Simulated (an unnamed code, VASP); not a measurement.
# Ni2P: VASP beside the unnamed code, part 2 of 2

Aim: how closely do two programs agree when they are given the same cell, functional and k mesh? The cell is taken from a series of runs on this material, whose earlier steps may have relaxed, scaled, displaced or heated it; both programs get it as it stands.

VASP 6.6.1 and the unnamed code.

So far: Starting point; VASP: relaxation of cell and atoms, PBE.

## (3) the unnamed code: relaxation of cell and atoms, PBE

Level of this step: the unnamed code beside VASP: Kohn-Sham DFT, plane waves, PBE (unnamed code).

The unnamed code runs on its default PAW (the set named soft_2) files.

The same cell, functional, mesh and smearing now go to the unnamed code, which takes its cutoff from its data sets.

File input.yaml:

```yaml
crystal:
  lattice:
    - [5.859, 0.0, 0.0]
    - [-2.9295, 5.0740428408, 0.0]
    - [0.0, 0.0, 3.382]
  atoms:
    - { symbol: Ni, position: [0.25755, 0.0, 0.0] }
    - { symbol: Ni, position: [0.74245, 0.74245, 0.0] }
    - { symbol: Ni, position: [0.0, 0.25755, 0.0] }
    - { symbol: Ni, position: [0.59575, 0.0, 0.5] }
    - { symbol: Ni, position: [0.40425, 0.40425, 0.5] }
    - { symbol: Ni, position: [0.0, 0.59575, 0.5] }
    - { symbol: P, position: [0.3333333333, 0.6666666667, 0.0] }
    - { symbol: P, position: [0.6666666667, 0.3333333333, 0.0] }
    - { symbol: P, position: [0.0, 0.0, 0.5] }
kpoints:
  mp_grid: { grid: [12, 12, 12] }
scf:
  occupations: { method: fermi_dirac, width: 0.08 }
hamiltonian:
  xc: pbe
  pseudopotentials: { kind: paw }
output:
  forces: true
relax:
  f_tol: 0.01
  max_steps: 50
  cell: {}
```

On the command line:

```bash
$ dft run input.yaml --threads 4 --pin off --max-ram 14336MiB --backend cpu --events-out ev --progress --plain --runs-dir out
```

Numbers of over 12 decimals in the logs are rounded to 6 here.

The program printed:

```text
Engine: dft, aarch64-unknown-linux-gnu
Pseudopotentials: kind: paw
Pseudopotential: Ni, paw, valence charge 18, recommended cutoff 420 eV (normal), Ni.paw
Pseudopotential: P, paw, valence charge 5, recommended cutoff 420 eV (normal), P.paw
Functional definition: PBE
  parameter kappa = 0.804
  parameter beta = 0.066725
  exchange = pbe_x(kappa = kappa, mu = beta*pi^2/3)
  correlation = pbe_c(beta = beta)
Crystal: 9 atoms, lattice volume = 100.543 Å³
Basis set: ecut = 420 eV, 1931 PW (Γ), exchange–correlation on 80×80×48 points (8 copies of the dense FFT grid, shifted against one another)
Bands: 74, of which v1, the nominal top of the filled ones, is band 62 counted from 1 (61 counted from 0)
Symmetry: 12 space group operations
Space group: P-62m (ITA 189), of the structure as read, at distance tolerance 4.6e-5 Å
k-points: 133 of 1728 (time reversal used)
Non-local potential: Ni, projectors of the file, l = 0: 3, l = 1: 2, l = 2: 3, l = 3: 1
Non-local potential: P, projectors of the file, l = 0: 2, l = 1: 2, l = 2: 2
PAW form: soft (Blöchl's): semilocal exchange-correlation on the pseudo side does not see the compensation charge
PAW one-centre angular grid: Ni, 590 points (default); XC on 64 Gauss nodes
PAW one-centre angular grid: P, 110 points (default); XC on 64 Gauss nodes
Initial density: superposition of atomic densities (neutral atoms: chi_scale 0, normalization atom), corrected by the library's trained network
Initial wavefunctions: pseudopotential atomic-orbital guess
Functional: x = pbe(κ = 0.804, μ = 0.219515), c = pbe(β = 0.066725)
SCF iter   1: F=—  HF=-37309.802349 eV  |F-HF|=—  |Δ(HF+E_count)|=         —  Δρ=8.17e-3  dr2=4.14e-2  ethr=1.77e-3  ⟨swp⟩=5.1  Hψ=34640  notcnv=0  defer=53
preconditioner: auto → Kerker (q_TF=auto, 2.822 Å⁻¹)  [metal: Δε(μ)=0.002 eV  Ē_g=7.650 eV  σ=0.080 eV  W_gap=0.01  n_scr=32 (ndim 8)  ℏωp=32.1 eV  f_vac=0.000  D(μ)=5.69/eV (n_scr^D=56)]
SCF iter   2: F=—  HF=-37309.797214 eV  |F-HF|=—  |Δ(HF+E_count)|=   5.13e-3  Δρ=3.54e-3  dr2=1.03e-2  ethr=3.36e-5  ⟨swp⟩=2.0  Hψ=13148  notcnv=0  defer=220
SCF iter   3: F=—  HF=-37309.795977 eV  |F-HF|=—  |Δ(HF+E_count)|=   1.24e-3  Δρ=6.19e-4  dr2=9.01e-4  ethr=8.36e-6  ⟨swp⟩=1.0  Hψ=9519  notcnv=0  defer=220
SCF iter   4: F=—  HF=-37309.795913 eV  |F-HF|=—  |Δ(HF+E_count)|=   6.36e-5  Δρ=2.14e-4  dr2=8.54e-5  ethr=7.33e-7  ⟨swp⟩=2.1  Hψ=13840  notcnv=0  defer=220
SCF iter   5: F=—  HF=-37309.795900 eV  |F-HF|=—  |Δ(HF+E_count)|=   1.34e-5  Δρ=1.64e-4  dr2=2.43e-5  ethr=6.94e-8  ⟨swp⟩=2.0  Hψ=14003  notcnv=0  defer=220
SCF iter   6: F=—  HF=-37309.795896 eV  |F-HF|=—  |Δ(HF+E_count)|=   4.39e-6  Δρ=5.33e-5  dr2=2.32e-6  ethr=1.98e-8  ⟨swp⟩=2.1  Hψ=14778  notcnv=0  defer=220
SCF iter   7: F=—  HF=-37309.795896 eV  |F-HF|=—  |Δ(HF+E_count)|=   1.22e-7  Δρ=1.30e-5  dr2=1.83e-7  ethr=1.88e-9  ⟨swp⟩=2.0  Hψ=15750  notcnv=0  defer=220
SCF iter   8: F=-37309.795895 eV  HF=-37309.795895 eV  |F-HF|=8.85e-9  |Δ(HF+E_count)|=   4.00e-8  Δρ=3.52e-6  dr2=7.22e-9  ethr=8.13e-11  ⟨swp⟩=4.0  Hψ=35142  notcnv=0
SCF 1 converged in 8 iterations: F = -37309.795895 eV  dr2 = 7.22e-9
  greatest PAW one-centre occupation: 1.001 electrons in one spin orbital (limit 2), on the Ni atom at site 4 (counted from 0), in its partial waves of l = 1
relax step   1: F+E_penalty+E_count = -37309.79589548 eV  Δ(F+E_penalty+E_count) = +0.000e0 eV  max|allowed force component| = 1.399e-1 eV/Å  Δτ_max = 0.0000 Å  P = +0.463 GPa  Ω = 100.543 Å³  (8 SCF iters, dr2 threshold 1.00e-7 eV, accepted)
[...]
relax step   3: F+E_penalty+E_count = -37309.80435658 eV  Δ(F+E_penalty+E_count) = -5.014e-3 eV  max|allowed force component| = 1.232e-2 eV/Å  Δτ_max = 0.0287 Å  P = +0.341 GPa  Ω = 100.716 Å³  energy of the carried Pulay correction = -6.525e-5 eV  (6 SCF iters, dr2 threshold 7.64e-7 eV, accepted)
[...]
relax step   4: F+E_penalty+E_count = -37309.80428535 eV  Δ(F+E_penalty+E_count) = +7.124e-5 eV  max|allowed force component| = 1.150e-2 eV/Å  Δτ_max = 0.0018 Å  P = -0.358 GPa  Ω = 101.082 Å³  energy of the carried Pulay correction = -2.032e-4 eV  (6 SCF iters, dr2 threshold 5.07e-7 eV, accepted)
[...]
relax step   5: F+E_penalty+E_count = -37309.80457780 eV  Δ(F+E_penalty+E_count) = -2.924e-4 eV  max|allowed force component| = 1.820e-3 eV/Å  Δτ_max = 0.0009 Å  P = -0.005 GPa  Ω = 100.899 Å³  energy of the carried Pulay correction = -1.341e-4 eV  (6 SCF iters, dr2 threshold 3.25e-7 eV, accepted)
[...]
relax step   6: F+E_penalty+E_count = -37309.80470855 eV  Δ(F+E_penalty+E_count) = -1.308e-4 eV  max|allowed force component| = 1.876e-3 eV/Å  Δτ_max = 0.0000 Å  P = -0.006 GPa  Ω = 100.899 Å³  stress off target by 6.61e-3 GPa  SCF on the basis re-selected at this cell (its energy is not comparable with the rows above)  (6 SCF iters)
basis re-selected at this cell: Δ(F+E_penalty+E_count) = -1.308e-4 eV, ΔP = -0.000 GPa vs the last step (what re-selecting the basis moved, of the pressure what is left beyond the Pulay correction that the steps carried, after the strain that the cell walked since its last selection, with what the two solves' SCF thresholds leave and, on support functions, any second-order correction that the steps lacked; it is no m [...]
SCF converged after 6 iterations
Free energy (F): -37309.804709 eV
Harris-Foulkes:  -37309.804709 eV  (|F-HF|=1.46e-11)
Internal energy: -37309.685260 eV  (E = F + TS)
E sigma→0 (E₀):  -37309.744984 eV
Entropy (-TS):   -0.119449 eV (-13.272 meV/atom)
Fermi energy:    17.316645 eV
--- Per-component energies (eV) ---
  E_band       = -1721.396753
  E_kinetic    = 1929.390107
  E_local      = -23662.321510  (includes V_loc(G=0)·N_el)
  E_nonlocal   = 3933.925832
  E_hartree    = 10069.128400
  E_xc         = -700.163556
  E_vxc        = -847.990484  (∫ρ·V_xc dr)
  E_paw        = -11507.164295  (= ΣΔE_a)
  E_vpaw       = -3212.660727  (= ΣTr[D̂ρ^β])
  E_aug_tail   = 0.003130  (compensation charges beyond the density's cutoff)
  E_ewald      = -17372.483368
  E_smearing   = -0.119449  (= −TS)
  E_closure    = 0.000000  (closes the sum)
  Σ components = -37309.804709   (vs F -37309.804709, Δ=0.00e0)
--- Forces (eV/Å), atoms counted from 1 ---
  atom   1  Ni     0.00187589     0.00000000     0.00000000
  atom   2  Ni    -0.00093794    -0.00162456     0.00000000
  atom   3  Ni    -0.00093794     0.00162456     0.00000000
  atom   4  Ni    -0.00088804     0.00000000     0.00000000
  atom   5  Ni     0.00044402     0.00076906     0.00000000
  atom   6  Ni     0.00044402    -0.00076906     0.00000000
  atom   7  P     -0.00000000     0.00000000     0.00000000
  atom   8  P     -0.00000000     0.00000000     0.00000000
  atom   9  P     -0.00000000     0.00000000     0.00000000
  max |Σ_I F_I| component: 1.02e-16 eV/Å
--- Stress (GPa, compression-positive) ---
       -0.006611       0.000000       0.000000
        0.000000      -0.006611       0.000000
        0.000000       0.000000      -0.004213
  P = ⅓ Tr σ = -0.0058 GPa (-0.058 kbar)
--- Relaxed structure (5 steps of the walk, 5 accepted, 1 SCFs on fresh bases) ---
  F+E_penalty+E_count = -37309.80470855 eV   max|allowed force component| = 1.876e-3 eV/Å   (the final SCF, on the basis selected at the relaxed cell)
  cell:  # Å, volume = 100.8986 Å³
    - [5.876499, 0.0, 0.0]
    - [-2.938250, 5.089198, 0.0]
    - [0.0, 0.0, 3.373782]
  atoms:
    - { symbol: Ni, position: [0.259865, 0, 0.0] }
    - { symbol: Ni, position: [0.740135, 0.740135, 0.0] }
    - { symbol: Ni, position: [0.0, 0.259865, 0.0] }
    - { symbol: Ni, position: [0.601640, 0, 0.5] }
    - { symbol: Ni, position: [0.398360, 0.398360, 0.5] }
    - { symbol: Ni, position: [0.0, 0.601640, 0.5] }
    - { symbol: P, position: [0.333333, 0.666667, 0.0] }
    - { symbol: P, position: [0.666667, 0.333333, 0.0] }
    - { symbol: P, position: [0, 0, 0.5] }
```

The job ended after 2.3 min (4 threads of Arm Neoverse V1, shared host; peak memory 0.98 GiB).

The column dr2 measures how far the density is from self-consistency, as an energy; F and HF (Harris–Foulkes) agree once it is small.

## (4) Differences

Known differences besides the potentials themselves: the data sets hold 123 valence electrons in the unnamed code (on its default PAW (the set named soft_2) files) and 75 in VASP; the cutoff is 420 eV in the unnamed code and 600 eV in VASP; the unnamed code adds a Pulay correction to the stress that steers its cell, VASP none. Total energies have different zeros and are not compared.

Both answers:

| quantity | unnamed code | VASP | difference |
| --- | --- | --- | --- |
| volume (Å³) | 100.90 | 100.87 | +0.03 % |
| edge a after relaxation, in the typed setting (Å) | 5.877 | 5.876 | +0.00 % |
| edge c after relaxation, in the typed setting (Å) | 3.374 | 3.373 | +0.02 % |

## (5) Outcome

| Quantity | Value |
| --- | --- |
| difference in volume (relaxation of cell and atoms, PBE) | 0.027 % |

The difference in volume is 0.027 % (relaxation of cell and atoms, PBE), within the 1.2 % picked in this series as the mark of a large difference, as far as the stopping tolerances let one tell. The data sets hold unlike numbers of valence electrons (123 in the unnamed code and 75 in VASP), so part of the differences may come from the potentials. Such differences can come from data sets, numerical settings and the points named under the comparisons, not from the functional's error against experiment.

[Lines on the potential files, build, host, timing and source positions are cut from VASP's logs without a mark.]

[Logs are printed without paths, hosts, clocks, repeated set-up lines and the standing remarks that a program may print on its own settings, such as how far it seeks lower states.]

[Hosts, paths, dates, database ids (printed as entryN), source tags and the programs' standing remarks are cut or masked in the printed files.]

[VASP runs that did not converge can be left out without a line of their own.]
